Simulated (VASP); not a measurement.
# TiPd3 (Pm-3m) in VASP: single point with r2SCAN

Aim: the single point of TiPd3 with r2SCAN.

All numbers are computed with VASP 6.6.1; they aren't measurements. Logs are shortened: lines on timing, memory, paths and dates and some standing lists are left out, and cuts for length are marked.

## 1. The cell of the first run

The structure is cubic, space group Pm-3m (No. 221). The conventional cell has a = 3.893 Å, b = 3.893 Å, c = 3.893 Å, α = 90.00°, β = 90.00°, γ = 90.00°. Ti (site symmetry m-3m) has 12 Pd at 2.75 Å within 3.6 Å. Within 3.6 Å of Pd (site symmetry 4/mmm) lie 4 Ti at 2.75 Å and 8 Pd at 2.75 Å.

## 2. Single point, r2SCAN

The input, POSCAR:

```
TiPd3
1.0
    3.8928997082      0.0000000000      0.0000000000
    0.0000000000      3.8928997082      0.0000000000
    0.0000000000      0.0000000000      3.8928997082
Ti Pd
1 3
Direct
    0.0000000000      0.0000000000      0.0000000000
    0.0000000000      0.5000000000      0.5000000000
    0.5000000000      0.0000000000      0.5000000000
    0.5000000000      0.5000000000      0.0000000000
```

The input, INCAR.step1:

```
SYSTEM = TiPd3
ALGO = Normal
EDIFF = 1E-4
ENCUT = 520
GGA = PE
ISMEAR = 0
LASPH = .TRUE.
LCHARG = .FALSE.
LREAL = .FALSE.
LWAVE = .TRUE.
NBANDS = 29
NELM = 80
PREC = Accurate
SIGMA = 0.1
```

The input, INCAR.step2:

```
SYSTEM = TiPd3
ALGO = Normal
EDIFF = 1E-7
ENCUT = 520
ISIF = 2
ISMEAR = 0
ISTART = 1
LASPH = .TRUE.
LCHARG = .FALSE.
LMIXTAU = .TRUE.
LREAL = .FALSE.
LWAVE = .FALSE.
METAGGA = R2SCAN
NBANDS = 29
NELM = 80
PREC = Accurate
SIGMA = 0.1
```

The input, KPOINTS:

```
k-points
0
G
  12 12 12
  0 0 0
```

Potentials or basis: VASP PAW PBE potentials, release 64 (Ti_sv, Pd).

Launch:

```bash
$ cat potpaw_PBE.64/Ti_sv/POTCAR potpaw_PBE.64/Pd/POTCAR > POTCAR
$ cp INCAR.step1 INCAR
$ mpirun -np 1 vasp_std > vasp.out
$ cp INCAR.step2 INCAR
$ mpirun -np 1 vasp_std > vasp.out
```

OUTCAR:

```text
SYSTEM = TiPd3
   EDIFF = 1E-7
   ENCUT = 520
   ISIF = 2
   ISMEAR = 0
   ISTART = 1
   LASPH = .TRUE.
   LREAL = .FALSE.
   METAGGA = R2SCAN
   NELM = 80
   PREC = Accurate

 ion  position               nearest neighbor table
   1  0.000  0.000  0.000-   2 2.75   3 2.75   4 2.75   2 2.75   3 2.75   2 2.75   4 2.75   2 2.75
                             3 2.75   4 2.75   3 2.75   4 2.75
   2  0.000  0.500  0.500-   1 2.75   3 2.75   4 2.75   1 2.75   4 2.75   1 2.75   3 2.75   1 2.75
                             3 2.75   4 2.75   4 2.75   3 2.75
   3  0.500  0.000  0.500-   1 2.75   2 2.75   4 2.75   1 2.75   4 2.75   2 2.75   4 2.75   4 2.75
                             1 2.75   2 2.75   1 2.75   2 2.75
   4  0.500  0.500  0.000-   1 2.75   2 2.75   3 2.75   2 2.75   3 2.75   1 2.75   3 2.75   3 2.75
                             1 2.75   2 2.75   2 2.75   1 2.75

  LATTYP: Found a simple cubic cell.
 ALAT       =     3.8928997082

  Lattice vectors:

 A1 = (   3.8928997082,   0.0000000000,   0.0000000000)
 A2 = (   0.0000000000,   3.8928997082,   0.0000000000)
 A3 = (   0.0000000000,   0.0000000000,   3.8928997082)

Analysis of symmetry for initial positions (statically):
=====================================================================
 Subroutine PRICEL returns:
 Original cell was already a primitive cell.

 Routine SETGRP: Setting up the symmetry group for a
 simple cubic supercell.

 Subroutine GETGRP returns: Found 48 space group operations
 (whereof 48 operations were pure point group operations)
 out of a pool of 48 trial point group operations.

The static configuration has the point symmetry O_h .

Analysis of symmetry for dynamics (positions and initial velocities):
=====================================================================
 Subroutine PRICEL returns:
 Original cell was already a primitive cell.

 Routine SETGRP: Setting up the symmetry group for a
 simple cubic supercell.

 Subroutine GETGRP returns: Found 48 space group operations
 (whereof 48 operations were pure point group operations)
 out of a pool of 48 trial point group operations.

The dynamic configuration has the point symmetry O_h .

 Subroutine INISYM returns: Found 48 space group operations
 (whereof 48 operations are pure point group operations),
 and found     1 'primitive' translations

----------------------------------------------------------------------------------------

                                     Primitive cell

  volume of cell :      58.9956

  direct lattice vectors                    reciprocal lattice vectors
     3.892899708  0.000000000  0.000000000     0.256877925  0.000000000  0.000000000
     0.000000000  3.892899708  0.000000000     0.000000000  0.256877925  0.000000000
     0.000000000  0.000000000  3.892899708     0.000000000  0.000000000  0.256877925

  length of vectors
     3.892899708  3.892899708  3.892899708     0.256877925  0.256877925  0.256877925

  position of ions in fractional coordinates (direct lattice)
     0.000000000  0.000000000  0.000000000
     0.000000000  0.500000000  0.500000000
     0.500000000  0.000000000  0.500000000
     0.500000000  0.500000000  0.000000000

  ion indices of the primitive-cell ions
   primitive index   ion index
                 1           1
                 2           2
                 3           3
                 4           4

----------------------------------------------------------------------------------------

 KPOINTS: k-points

Automatic generation of k-mesh.
 Grid dimensions read from file:
 generate k-points for:   12   12   12

 Generating k-lattice:

  Cartesian coordinates                     Fractional coordinates (reciprocal lattice)
     0.021406494  0.000000000  0.000000000     0.083333333  0.000000000  0.000000000
     0.000000000  0.021406494  0.000000000     0.000000000  0.083333333  0.000000000
     0.000000000  0.000000000  0.021406494     0.000000000  0.000000000  0.083333333

  Length of vectors
     0.021406494  0.021406494  0.021406494

  Shift w.r.t. Gamma in fractional coordinates (k-lattice)
     0.000000000  0.000000000  0.000000000

 Subroutine IBZKPT returns following result:
 ===========================================

 Found     84 irreducible k-points:

 Following reciprocal coordinates:
            Coordinates               Weight
  0.000000  0.000000  0.000000      1.000000
  0.083333  0.000000  0.000000      6.000000
  0.166667  0.000000  0.000000      6.000000
  0.250000  0.000000  0.000000      6.000000
  0.333333  0.000000  0.000000      6.000000
  0.416667  0.000000  0.000000      6.000000
[... 16 lines left out ...]
  0.333333  0.333333  0.000000     12.000000
  0.416667  0.333333  0.000000     24.000000
 [... further k-points ...]
   k-points           NKPTS =     84   k-points in BZ     NKDIM =     84   number of bands    NBANDS=     29
   number of dos      NEDOS =    301   number of ions     NIONS =      4
   total plane-waves  NPLWV =  27000
   dimension x,y,z NGX =    30 NGY =   30 NGZ =   30
   dimension x,y,z NGXF=    60 NGYF=   60 NGZF=   60
   ions per type =               1   3
   NGX,Y,Z   is equivalent  to a cutoff of  12.81, 12.81, 12.81 a.u.
   NGXF,Y,Z  is equivalent  to a cutoff of  25.62, 25.62, 25.62 a.u.
 SYSTEM =  TiPd3
   PREC   = accura    normal or accurate (medium, high low for compatibility)
   ISTART =      1    job   : 0-new  1-cont  2-samecut
   ICHARG =      0    charge: 1-file 2-atom 10-const
   ISPIN  =      1    spin polarized calculation?
   LNONCOLLINEAR =      F non collinear calculations
   LSORBIT =      F    spin-orbit coupling
   LASPH  =      T    aspherical Exc in radial PAW
   ENCUT  =  520.0 eV  38.22 Ry    6.18 a.u.   7.24  7.24  7.24*2*pi/ulx,y,z
   NELM   =     80;   NELMIN=  2; NELMDL=  0     # of ELM steps
   EDIFF  = 0.1E-06   stopping-criterion for ELM
   LREAL  =      F    real-space projection
   EDIFFG = 0.1E-05   stopping-criterion for IOM
   NSW    =      0    number of steps for IOM
   IBRION =     -1    ionic relax: 0-MD 1-quasi-New 2-CG
   NFREE  =      0    steps in history (QN), initial steepest desc. (CG)
   ISIF   =      2    stress and relaxation
   ISYM   =      2    0-nonsym 1-usesym 2-fastsym
   POTIM  = 0.5000    time-step for ionic-motion
   TEBEG  =    0.0;   TEEND  =   0.0 temperature during run
   PSTRESS=    0.0 pullay stress
   NELECT =      42.0000    total number of electrons
   NUPDOWN=      -1.0000    fix difference up-down
   EMIN   =  10.00;   EMAX   =-10.00  energy-range for DOS
   EFERMI =   0.00;   METHOD = LEGACY
   ISMEAR =     0;   SIGMA  =   0.10  broadening in eV -4-tet -1-fermi 0-gaus
   EFERMI_NEDOS =   21; number of points for ismear=-14 and -15
   IALGO  =     38    algorithm
   IMIX   =      4    mixing-type and parameters
     AMIX     =   0.40;   BMIX     =  1.00
     AMIX_MAG =   1.60;   BMIX_MAG =  1.00
  volume/ion in A,a.u.               =      14.75        99.53
  Fermi-wavevector in a.u.,A,eV,Ry     =   1.461789  2.762381 29.073301  2.136827
  Thomas-Fermi vector in A             =   2.578079
   LORBIT       =      0    0 simple, 1 ext, 2 COOP (PROOUT), +10 PAW based schemes
   METAGGA = R2SCAN    functional components
   LHFCALC =     F    Hartree Fock is set to
   AEXX    =    0.0000 exact exchange contribution
   IVDW    =     0    specifies the selected vdW correction
   LEPSILON=     F    determine dielectric tensor
   LRPA    =     F    only Hartree local field effects (RPA)
 non-spin polarized calculation
 Gauss-broadening in eV      SIGMA  =   0.10
  energy-cutoff  :      520.00
  volume of cell :       59.00
 maximum number of plane-waves:      1622
 NGX is ok and might be reduce to    30
   NGX = 15   NGY = 15   NGZ = 15

 number of electron      42.0000022 magnetization

 Free energy of the ion-electron system (eV)
  ---------------------------------------------------
  ext. energy  EPLUGINS =         0.00000000
  ---------------------------------------------------
  free energy    TOTEN  =       -84.45349708 eV

  energy without entropy =      -84.44796153  energy(sigma->0) =      -84.45072931

 E-fermi :  10.7888     XC(G=0): -14.0401

 val. band max:       10.7436615397   @ k =   0.5000   0.5000   0.5000
 cond. band min:      10.8054209265   @ k =   0.4167   0.0833   0.0000
 fundamental gap:      0.0617593868
 Fermi energy:        10.7888257989

 k-point     1 :       0.0000    0.0000    0.0000
  band No.  band energies     occupation
      1     -49.9017      2.00000
      2     -25.0659      2.00000
      3     -25.0659      2.00000
      4     -25.0659      2.00000
      5       2.5280      2.00000
      6       4.3329      2.00000
[... 21 lines left out ...]
     28      13.3209      0.00000
     29      20.9724      0.00000

 k-point     2 :       0.0833    0.0000    0.0000
  band No.  band energies     occupation
      1     -49.9016      2.00000
      2     -25.0675      2.00000
      3     -25.0661      2.00000
      4     -25.0661      2.00000
      5       2.6164      2.00000
      6       4.3840      2.00000
[... 21 lines left out ...]
     28      13.8591      0.00000
     29      20.9497      0.00000

 k-point     3 :       0.1667    0.0000    0.0000
  band No.  band energies     occupation
      1     -49.9013      2.00000
      2     -25.0720      2.00000
      3     -25.0667      2.00000
      4     -25.0667      2.00000
      5       2.8759      2.00000
      6       4.5308      2.00000
[... 21 lines left out ...]
     28      14.7947      0.00000
     29      20.8825      0.00000

 k-point     4 :       0.2500    0.0000    0.0000
  band No.  band energies     occupation
      1     -49.9009      2.00000
      2     -25.0781      2.00000
      3     -25.0674      2.00000
      4     -25.0674      2.00000
      5       3.2874      2.00000
      6       4.7462      2.00000
[... 21 lines left out ...]
     28      15.8533      0.00000
     29      20.7760      0.00000

 k-point     5 :       0.3333    0.0000    0.0000
  band No.  band energies     occupation
      1     -49.9005      2.00000
      2     -25.0841      2.00000
      3     -25.0682      2.00000
      4     -25.0682      2.00000
      5       3.8060      2.00000
      6       4.9143      2.00000
[... 21 lines left out ...]
     28      16.9721      0.00000
     29      20.6496      0.00000
[... 510 lines left out ...]
     28      16.6848      0.00000
     29      19.4586      0.00000

 k-point    22 :       0.5000    0.2500    0.0000
  band No.  band energies     occupation
      1     -49.8998      2.00000
      2     -25.0875      2.00000
      3     -25.0768      2.00000
      4     -25.0704      2.00000
      5       5.1694      2.00000
      6       5.4400      2.00000
[... 21 lines left out ...]
     28      15.9111      0.00000
     29      20.4503      0.00000

 k-point    23 :       0.3333    0.3333    0.0000
  band No.  band energies     occupation
      1     -49.8998      2.00000
      2     -25.0832      2.00000
      3     -25.0800      2.00000
      4     -25.0704      2.00000
      5       4.7998      2.00000
      6       5.4659      2.00000
[... 21 lines left out ...]
     28      16.5131      0.00000
     29      19.3253      0.00000

 k-point    24 :       0.4167    0.3333    0.0000
  band No.  band energies     occupation
      1     -49.8997      2.00000
      2     -25.0851      2.00000
      3     -25.0808      2.00000
      4     -25.0709      2.00000
      5       5.2072      2.00000
      6       5.6755      2.00000
[... 21 lines left out ...]
     28      15.6430      0.00000
     29      20.3082      0.00000

 [... further k-points ...]
[... 5 lines left out ...]
  --------------------------------------------------------------------------------------
  -------------------------------------------------------------------------------------
  Total        0.2927248      0.2927248      0.2927248     -0.0000000     -0.0000000      0.0000000
  in kB        7.9496950      7.9496950      7.9496950     -0.0000000     -0.0000000      0.0000000
  external PRESSURE =       7.9496950 kB  Pullay stress =       0.0000000 kB

 VOLUME and BASIS-vectors are now :
 -----------------------------------------------------------------------------
  energy-cutoff  :      520.00
  volume of cell :       59.00
      direct lattice vectors                 reciprocal lattice vectors
     3.892899708  0.000000000  0.000000000     0.256877925  0.000000000  0.000000000
     0.000000000  3.892899708  0.000000000     0.000000000  0.256877925  0.000000000
     0.000000000  0.000000000  3.892899708     0.000000000  0.000000000  0.256877925

 POSITION                                       TOTAL-FORCE (eV/Angst)
 -----------------------------------------------------------------------------------
      0.00000      0.00000      0.00000         0.000000      0.000000      0.000000
      0.00000      1.94645      1.94645         0.000000      0.000000      0.000000
      1.94645      0.00000      1.94645         0.000000      0.000000      0.000000
      1.94645      1.94645      0.00000         0.000000      0.000000      0.000000
 -----------------------------------------------------------------------------------
    total drift:                                0.000000      0.000000     -0.000000

  FREE ENERGIE OF THE ION-ELECTRON SYSTEM (eV)
  ---------------------------------------------------
  free  energy   TOTEN  =       -84.4534970811 eV

  energy  without entropy=      -84.4479615343  energy(sigma->0) =      -84.45072931
```

Run time: 8.2 min. Hardware: 1 thread of Intel Xeon Platinum 8375C at 2.90GHz (Ice Lake), shared host; peak memory 0.27 GiB.

Results:

- Free energy: -84.4535 eV
- Pressure: 0.8 GPa
- Band gap on the k mesh: zero (band 21 reaches 11.97 eV, above the bottom of band 22 at 10.64 eV)

Levels at points of the mesh, in eV from the Fermi level:
| k point | band 17 | band 18 | band 19 | band 20 | band 21 | band 22 | band 23 | band 24 | band 25 | band 26 |
| --- | --- | --- | --- | --- | --- | --- | --- | --- | --- | --- |
| (0.00, 0.00, 0.00) | -1.23 | -0.71 | -0.71 | -0.71 | 1.19 | 1.19 | 1.75 | 1.75 | 1.75 | 2.53 |
| (0.50, 0.00, 0.00) | -2.72 | -2.58 | -2.57 | -1.76 | -0.71 | -0.15 | -0.15 | 0.60 | 0.70 | 1.69 |
| (0.50, 0.50, 0.00) | -3.02 | -3.02 | -2.55 | -2.33 | -2.16 | 0.20 | 0.20 | 0.59 | 1.41 | 1.41 |
| (0.50, 0.50, 0.50) | -1.10 | -1.10 | -1.10 | -0.05 | -0.05 | -0.05 | 0.30 | 0.91 | 0.91 | 0.91 |

Caveat: the PAW data sets were made with another functional, which shifts forces and pressure a little.
